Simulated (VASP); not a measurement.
# BeB2 (P6/mmm) in VASP: notebook

Runs on BeB2. Level: PBE. Tasks: single point.

All numbers are computed with VASP 6.6.1; they aren't measurements. Logs are shortened: lines on timing, memory, paths and dates and some standing lists are left out, and cuts for length are marked.

## 1. The structure

It takes space group P6/mmm (No. 191, hexagonal). The conventional cell has a = 2.930 Å, b = 2.930 Å, c = 2.877 Å, α = 90.00°, β = 90.00°, γ = 120.00°. Be (site symmetry 6/mmm) is surrounded by 12 B at 2.22 Å. Around B (site symmetry -6m2) lie 3 B at 1.69 Å.

The cell comes from a database or a generator and needn't be the stable form of this composition.

## 2. Single point, PBE

INCAR

```
ALGO     = Normal         # electronic algorithm
EDIFF    = 1E-7           # SCF threshold, eV
ENCUT    = 520            # plane-wave cutoff, eV
GGA      = PE             # functional
ISIF     = 2              # what is computed and relaxed
ISMEAR   = 0              # smearing method
LASPH    = T              # aspherical terms in the spheres
LCHARG   = T              # write CHGCAR
LELF     = T              # ELF
LREAL    = F              # projectors in reciprocal space
LVHAR    = T            
LWAVE    = F              # write WAVECAR
NBANDS   = 11             # bands
NELM     = 80             # most SCF steps
PREC     = Accurate       # precision mode
SIGMA    = 0.1            # smearing width, eV
```

KPOINTS

```
k-points
0
Gamma
  6 6 6
```

POSCAR

```
BeB2
1.0
    2.9296904481      0.0000000000      0.0000000000
   -1.4648452240      2.5371863533      0.0000000000
    0.0000000000      0.0000000000      2.8773350000
Be B
1 2
Direct
    0.0000000000      0.0000000000      0.0000000000
    0.3333333300      0.6666666700      0.5000000000
    0.6666666700      0.3333333300      0.5000000000
```

Potentials or basis: VASP PAW PBE potentials, release 64 (Be, B).

Launch:

```
> cat potpaw_PBE.64/Be/POTCAR potpaw_PBE.64/B/POTCAR > POTCAR
> mpirun -np 1 vasp_std > vasp.out
```

OUTCAR:

```text
EDIFF = 1E-7
   ENCUT = 520
   GGA = PE
   ISIF = 2
   ISMEAR = 0
   LASPH = T
   LREAL = F
   NELM = 80
   PREC = Accurate

 ion  position               nearest neighbor table
   1  0.000  0.000  0.000-   2 2.22   3 2.22   2 2.22   3 2.22   2 2.22   2 2.22   3 2.22   3 2.22
                             3 2.22   3 2.22   2 2.22   2 2.22
   2  0.333  0.667  0.500-   3 1.69   3 1.69   3 1.69   1 2.22   1 2.22   1 2.22   1 2.22   1 2.22
                             1 2.22
   3  0.667  0.333  0.500-   2 1.69   2 1.69   2 1.69   1 2.22   1 2.22   1 2.22   1 2.22   1 2.22
                             1 2.22

  LATTYP: Found a hexagonal cell.
 ALAT       =     2.9296904481
 C/A-ratio  =     0.9821293584

  Lattice vectors:

 A1 = (   2.9296904481,   0.0000000000,   0.0000000000)
 A2 = (  -1.4648452240,   2.5371863533,   0.0000000000)
 A3 = (   0.0000000000,   0.0000000000,   2.8773350000)

Analysis of symmetry for initial positions (statically):
=====================================================================
 Subroutine PRICEL returns:
 Original cell was already a primitive cell.

 Routine SETGRP: Setting up the symmetry group for a
 hexagonal supercell.

 Subroutine GETGRP returns: Found 24 space group operations
 (whereof 24 operations were pure point group operations)
 out of a pool of 24 trial point group operations.

The static configuration has the point symmetry D_6h.

Analysis of symmetry for dynamics (positions and initial velocities):
=====================================================================
 Subroutine PRICEL returns:
 Original cell was already a primitive cell.

 Routine SETGRP: Setting up the symmetry group for a
 hexagonal supercell.

 Subroutine GETGRP returns: Found 24 space group operations
 (whereof 24 operations were pure point group operations)
 out of a pool of 24 trial point group operations.

The dynamic configuration has the point symmetry D_6h.

 Subroutine INISYM returns: Found 24 space group operations
 (whereof 24 operations are pure point group operations),
 and found     1 'primitive' translations

----------------------------------------------------------------------------------------

                                     Primitive cell

  volume of cell :      21.3877

  direct lattice vectors                    reciprocal lattice vectors
     2.929690448  0.000000000  0.000000000     0.341332990  0.197068694  0.000000000
    -1.464845224  2.537186353  0.000000000     0.000000000  0.394137387  0.000000000
     0.000000000  0.000000000  2.877335000     0.000000000  0.000000000  0.347543821

  length of vectors
     2.929690448  2.929690448  2.877335000     0.394137387  0.394137387  0.347543821

  position of ions in fractional coordinates (direct lattice)
     0.000000000  0.000000000  0.000000000
     0.333333330  0.666666670  0.500000000
     0.666666670  0.333333330  0.500000000

  ion indices of the primitive-cell ions
   primitive index   ion index
                 1           1
                 2           2
                 3           3

----------------------------------------------------------------------------------------

 KPOINTS: k-points

Automatic generation of k-mesh.
 Grid dimensions read from file:
 generate k-points for:    6    6    6

 Generating k-lattice:

  Cartesian coordinates                     Fractional coordinates (reciprocal lattice)
     0.056888832  0.032844782  0.000000000     0.166666667  0.000000000  0.000000000
     0.000000000  0.065689565  0.000000000     0.000000000  0.166666667  0.000000000
     0.000000000  0.000000000  0.057923970     0.000000000  0.000000000  0.166666667

  Length of vectors
     0.065689565  0.065689565  0.057923970

  Shift w.r.t. Gamma in fractional coordinates (k-lattice)
     0.000000000  0.000000000  0.000000000

 Subroutine IBZKPT returns following result:
 ===========================================

 Found     28 irreducible k-points:

 Following reciprocal coordinates:
            Coordinates               Weight
  0.000000  0.000000  0.000000      1.000000
  0.166667 -0.000000  0.000000      6.000000
  0.333333  0.000000  0.000000      6.000000
  0.500000 -0.000000  0.000000      3.000000
  0.166667  0.166667  0.000000      6.000000
  0.333333  0.166667  0.000000     12.000000
[... 16 lines left out ...]
  0.166667 -0.000000  0.500000      6.000000
  0.333333  0.000000  0.500000      6.000000
 [... further k-points ...]
   k-points           NKPTS =     28   k-points in BZ     NKDIM =     28   number of bands    NBANDS=     11
   number of dos      NEDOS =    301   number of ions     NIONS =      3
   total plane-waves  NPLWV =  13824
   dimension x,y,z NGX =    24 NGY =   24 NGZ =   24
   dimension x,y,z NGXF=    48 NGYF=   48 NGZF=   48
   ions per type =               1   2
   NGX,Y,Z   is equivalent  to a cutoff of  13.62, 13.62, 13.87 a.u.
   NGXF,Y,Z  is equivalent  to a cutoff of  27.24, 27.24, 27.73 a.u.
 SYSTEM =  unknown system
   PREC   = accura    normal or accurate (medium, high low for compatibility)
   ISTART =      0    job   : 0-new  1-cont  2-samecut
   ICHARG =      2    charge: 1-file 2-atom 10-const
   ISPIN  =      1    spin polarized calculation?
   LNONCOLLINEAR =      F non collinear calculations
   LSORBIT =      F    spin-orbit coupling
   LASPH  =      T    aspherical Exc in radial PAW
   ENCUT  =  520.0 eV  38.22 Ry    6.18 a.u.   5.45  5.45  5.35*2*pi/ulx,y,z
   NELM   =     80;   NELMIN=  2; NELMDL= -5     # of ELM steps
   EDIFF  = 0.1E-06   stopping-criterion for ELM
   LREAL  =      F    real-space projection
   EDIFFG = 0.1E-05   stopping-criterion for IOM
   NSW    =      0    number of steps for IOM
   IBRION =     -1    ionic relax: 0-MD 1-quasi-New 2-CG
   NFREE  =      0    steps in history (QN), initial steepest desc. (CG)
   ISIF   =      2    stress and relaxation
   ISYM   =      2    0-nonsym 1-usesym 2-fastsym
   POTIM  = 0.5000    time-step for ionic-motion
   TEBEG  =    0.0;   TEEND  =   0.0 temperature during run
   PSTRESS=    0.0 pullay stress
   NELECT =       8.0000    total number of electrons
   NUPDOWN=      -1.0000    fix difference up-down
   EMIN   =  10.00;   EMAX   =-10.00  energy-range for DOS
   EFERMI =   0.00;   METHOD = LEGACY
   ISMEAR =     0;   SIGMA  =   0.10  broadening in eV -4-tet -1-fermi 0-gaus
   EFERMI_NEDOS =   21; number of points for ismear=-14 and -15
   IALGO  =     38    algorithm
   IMIX   =      4    mixing-type and parameters
     AMIX     =   0.40;   BMIX     =  1.00
     AMIX_MAG =   1.60;   BMIX_MAG =  1.00
  volume/ion in A,a.u.               =       7.13        48.11
  Fermi-wavevector in a.u.,A,eV,Ry     =   1.179551  2.229028 18.930331  1.391340
  Thomas-Fermi vector in A             =   2.315860
   LORBIT       =      0    0 simple, 1 ext, 2 COOP (PROOUT), +10 PAW based schemes
   GGA     = PE    functional components
   LHFCALC =     F    Hartree Fock is set to
   AEXX    =    0.0000 exact exchange contribution
   IVDW    =     0    specifies the selected vdW correction
   LEPSILON=     F    determine dielectric tensor
   LRPA    =     F    only Hartree local field effects (RPA)
 non-spin polarized calculation
 Gauss-broadening in eV      SIGMA  =   0.10
  energy-cutoff  :      520.00
  volume of cell :       21.39
 maximum number of plane-waves:       599
 NGX is ok and might be reduce to    24
   NGX = 11   NGY = 11   NGZ = 11

 number of electron       8.0000000 magnetization

 Free energy of the ion-electron system (eV)
  ---------------------------------------------------
  ext. energy  EPLUGINS =         0.00000000
  ---------------------------------------------------
  free energy    TOTEN  =       -16.77481949 eV

  energy without entropy =      -16.76662532  energy(sigma->0) =      -16.77072241

 E-fermi :   6.8646     XC(G=0): -11.5680

 val. band max:        6.8598724551   @ k =   0.0000   0.0000   0.0000
 cond. band min:       7.0484198901   @ k =   0.0000   0.0000   0.1667
 fundamental gap:      0.1885474350
 Fermi energy:         6.8645599287

 k-point     1 :       0.0000    0.0000    0.0000
  band No.  band energies     occupation
      1      -7.4970      2.00000
      2       4.7133      2.00000
      3       6.8599      1.05286
      4       6.8599      1.05285
      5      10.6751      0.00000
      6      10.6751      0.00000
      7      12.4114      0.00000
      8      16.4163      0.00000
      9      19.4035      0.00000
     10      19.6965      0.00000
     11      22.2379      0.00000

 k-point     2 :       0.1667   -0.0000    0.0000
  band No.  band energies     occupation
      1      -7.0038      2.00000
      2       4.2051      2.00000
      3       5.3144      2.00000
      4       5.3284      2.00000
      5      10.9286      0.00000
      6      13.1266      0.00000
      7      13.2008      0.00000
      8      17.2442      0.00000
      9      17.8201      0.00000
     10      20.6089      0.00000
     11      21.1439      0.00000

 k-point     3 :       0.3333    0.0000    0.0000
  band No.  band energies     occupation
      1      -5.5327      2.00000
      2       0.2994      2.00000
      3       3.7354      2.00000
      4       7.0874      0.00162
      5      10.9555      0.00000
      6      13.9281      0.00000
      7      14.0473      0.00000
      8      16.7502      0.00000
      9      17.2003      0.00000
     10      18.7781      0.00000
     11      22.3815      0.00000

 k-point     4 :       0.5000   -0.0000    0.0000
  band No.  band energies     occupation
      1      -3.4326      2.00000
      2      -2.6888      2.00000
      3       3.1718      2.00000
      4       9.3743      0.00000
      5      10.8474      0.00000
      6      10.9802      0.00000
      7      14.3507      0.00000
      8      16.3950      0.00000
      9      18.0630      0.00000
     10      18.1990      0.00000
     11      23.6169      0.00000

 k-point     5 :       0.1667    0.1667    0.0000
  band No.  band energies     occupation
      1      -6.0212      2.00000
      2       2.1322      2.00000
      3       2.7756      2.00000
      4       6.5036      2.00000
      5      12.4300      0.00000
      6      14.1899      0.00000
      7      14.4084      0.00000
      8      15.6946      0.00000
      9      17.4826      0.00000
     10      18.0002      0.00000
     11      20.8827      0.00000
[... 211 lines left out ...]
 k-point    21 :       0.3333    0.3333    0.3333
  band No.  band energies     occupation
      1      -0.4748      2.00000
      2      -0.4748      2.00000
      3      -0.2485      2.00000
      4       5.1145      2.00000
      5       5.1145      2.00000
      6       9.8122      0.00000
      7      16.8288      0.00000
      8      20.0900      0.00000
      9      20.0900      0.00000
     10      20.8276      0.00000
     11      20.8276      0.00000

 k-point    22 :       0.0000    0.0000    0.5000
  band No.  band energies     occupation
      1      -5.2307      2.00000
      2      -2.0528      2.00000
      3       7.6931      0.00000
      4       7.6931      0.00000
      5      14.3186      0.00000
      6      14.3186      0.00000
      7      15.4319      0.00000
      8      15.4319      0.00000
      9      15.4797      0.00000
     10      18.0243      0.00000
     11      20.2055      0.00000

 k-point    23 :       0.1667   -0.0000    0.5000
  band No.  band energies     occupation
      1      -4.7451      2.00000
      2      -1.5491      2.00000
      3       5.7723      2.00000
      4       6.6414      1.99840
      5      11.7874      0.00000
      6      13.5053      0.00000
      7      14.2233      0.00000
      8      15.3591      0.00000
      9      16.4782      0.00000
     10      20.3532      0.00000
     11      21.3664      0.00000

 k-point    24 :       0.3333    0.0000    0.5000
  band No.  band energies     occupation
      1      -3.3038      2.00000
      2      -0.1024      2.00000
      3       2.2951      2.00000
      4       5.2882      2.00000
      5       7.2494      0.00000
      6      12.7486      0.00000
      7      12.8641      0.00000
      8      15.1908      0.00000
      9      20.9484      0.00000
     10      22.0136      0.00000
     11      22.9488      0.00000

 [... further k-points ...]

------------------------ aborting loop because EDIFF is reached ----------------------------------------

  FORCE on cell =-STRESS in cart. coord.  units (eV):
  Direction    XX          YY          ZZ          XY          YZ          ZX
  --------------------------------------------------------------------------------------
  -------------------------------------------------------------------------------------
  Total       -0.3953711     -0.3953711      0.7880804     -0.0000000      0.0000000     -0.0000000
  in kB      -29.6176789    -29.6176789     59.0359514     -0.0000000      0.0000000     -0.0000000
  external PRESSURE =      -0.0664688 kB  Pullay stress =       0.0000000 kB

 VOLUME and BASIS-vectors are now :
 -----------------------------------------------------------------------------
  energy-cutoff  :      520.00
  volume of cell :       21.39
      direct lattice vectors                 reciprocal lattice vectors
     2.929690448  0.000000000  0.000000000     0.341332990  0.197068694  0.000000000
    -1.464845224  2.537186353  0.000000000     0.000000000  0.394137387  0.000000000
     0.000000000  0.000000000  2.877335000     0.000000000  0.000000000  0.347543821

 POSITION                                       TOTAL-FORCE (eV/Angst)
 -----------------------------------------------------------------------------------
      0.00000      0.00000      0.00000         0.000000      0.000000      0.000000
     -0.00000      1.69146      1.43867         0.000000      0.000000      0.000000
      1.46485      0.84573      1.43867        -0.000000     -0.000000      0.000000
 -----------------------------------------------------------------------------------
    total drift:                                0.000000      0.000000      0.000000

  FREE ENERGIE OF THE ION-ELECTRON SYSTEM (eV)
  ---------------------------------------------------
  free  energy   TOTEN  =       -16.7748194919 eV

  energy  without entropy=      -16.7666253210  energy(sigma->0) =      -16.77072241
```

Run time: 4.4 s. Hardware: 1 thread of Intel Xeon Platinum 8488C (Sapphire Rapids), shared host; peak memory 0.13 GiB.

What came out:

* Free energy: -16.7748 eV
* Pressure: 0.0 GPa
* Band gap on the k mesh: none (metal or under the smearing width)

Caveat: the k mesh is coarse (spacing up to 0.41 Å⁻¹), so the values aren't converged.

## 3. Single point, PBE

INCAR

```
PREC = Accurate
ENCUT = 520
EDIFF = 1E-6
ISMEAR = -5
SIGMA = 0.1
LREAL = False
LASPH = True
NELM = 80
ALGO = Normal
ISIF = 2
LWAVE = False
LCHARG = False
GGA = PE
NBANDS = 11
```

KPOINTS

```
Automatic mesh
0
Gamma
  6 6 6
```

POSCAR

```
BeB2
1.0
    2.9296904481      0.0000000000      0.0000000000
   -1.4648452240      2.5371863533      0.0000000000
    0.0000000000      0.0000000000      2.8773350000
Be B
1 2
Direct
    0.0000000000      0.0000000000      0.0000000000
    0.3333333333      0.6666666667      0.5000000000
    0.6666666667      0.3333333333      0.5000000000
```

Potentials or basis: VASP PAW PBE potentials, release 64 (Be, B).

Launch:

```
> cat potpaw_PBE.64/Be/POTCAR potpaw_PBE.64/B/POTCAR > POTCAR
> mpirun -np 1 vasp_std > vasp.out
```

Wall time 4.6 s (1 thread of Intel Xeon Platinum 8488C (Sapphire Rapids), shared host); peak memory 0.12 GiB.

It converged, with:

| Quantity | Value |
| --- | --- |
| Free energy | -16.8158 eV |
| Pressure | 0.0 GPa |
| Band gap on the k mesh | none (metal or under the smearing width) |

Stress tensor (GPa, compression positive):
```
-0.78  0.00  0.00
 0.00 -0.78  0.00
 0.00  0.00  1.55
```

Levels at points of the mesh, in eV from the Fermi level:
```csv
k point,band 1,band 2,band 3,band 4,band 5,band 6,band 7,band 8
"(0.00, 0.00, 0.00)",-14.40,-2.20,-0.01,-0.01,3.76,3.76,5.49,9.51
"(0.50, 0.00, 0.00)",-10.33,-9.58,-3.71,2.47,3.93,4.07,7.43,9.47
"(0.00, 0.00, 0.50)",-12.11,-8.99,0.83,0.83,7.44,7.44,8.48,8.48
"(0.50, 0.00, 0.50)",-8.16,-7.40,-5.59,-2.22,-2.09,5.25,5.76,8.18
```

Caveat: the k mesh is coarse (spacing up to 0.41 Å⁻¹), so the values aren't converged; tetrahedron occupations give inexact forces and stress in metals.

## 4. Single point, PBE

INCAR

```
ALGO = Fast
EDIFF = 1E-6
ENCUT = 520
GGA = PE
ISIF = 2
ISMEAR = 1
LASPH = T
LCHARG = T
LELF = T
LREAL = F
LVHAR = T
LWAVE = F
NBANDS = 11
NELM = 100
PREC = Accurate
SIGMA = 0.1
```

KPOINTS

```
k-points
0
Gamma
  6 6 6
```

POSCAR is that of step 3.

Launch:

```
> cat potpaw_PBE.64/Be/POTCAR potpaw_PBE.64/B/POTCAR > POTCAR
> mpirun -np 1 vasp_std > vasp.out
```

It took 4.4 s on 1 thread of Intel Xeon Platinum 8488C (Sapphire Rapids), shared host; peak memory 0.13 GiB.

Results (log left out):

* Free energy: -16.7707 eV
* Pressure: 0.0 GPa
* Band gap on the k mesh: none (metal or under the smearing width)

Stress tensor (GPa, compression positive):
```
-3.07  0.00  0.00
 0.00 -3.07  0.00
 0.00  0.00  6.15
```

Levels at points of the mesh, in eV from the Fermi level:
```tsv
k point	band 2	band 3	band 4	band 5	band 6	band 7
(0.00, 0.00, 0.00)	-2.15	0.00	0.00	3.81	3.81	5.55
(0.50, 0.00, 0.00)	-9.55	-3.69	2.51	3.99	4.12	7.49
(0.00, 0.00, 0.50)	-8.91	0.83	0.83	7.46	7.46	8.57
(0.50, 0.00, 0.50)	-7.38	-5.51	-2.14	-2.08	5.34	5.79
```

Caveat: the k mesh is coarse (spacing up to 0.41 Å⁻¹), so the values aren't converged.

## 5. Summary

```tsv
smearing	gap on the mesh (eV)	pressure (GPa)
gaussian 0.1 eV	none	0.0
tetrahedron	none	0.0
methfessel-paxton 0.1 eV	none	0.0
```

Alike in all rows: task single point; level PBE; potentials or basis VASP PAW PBE potentials, release 64 (Be, B); no spin polarisation; cell as given; k mesh 6 × 6 × 6; cutoff (eV) 520; the mesh is coarse, so values aren't converged.

Caveats: all runs use coarse meshes; tetrahedron occupations give inexact forces and stress in metals (some runs).

Absolute energies hang on the potentials; compare differences alone.
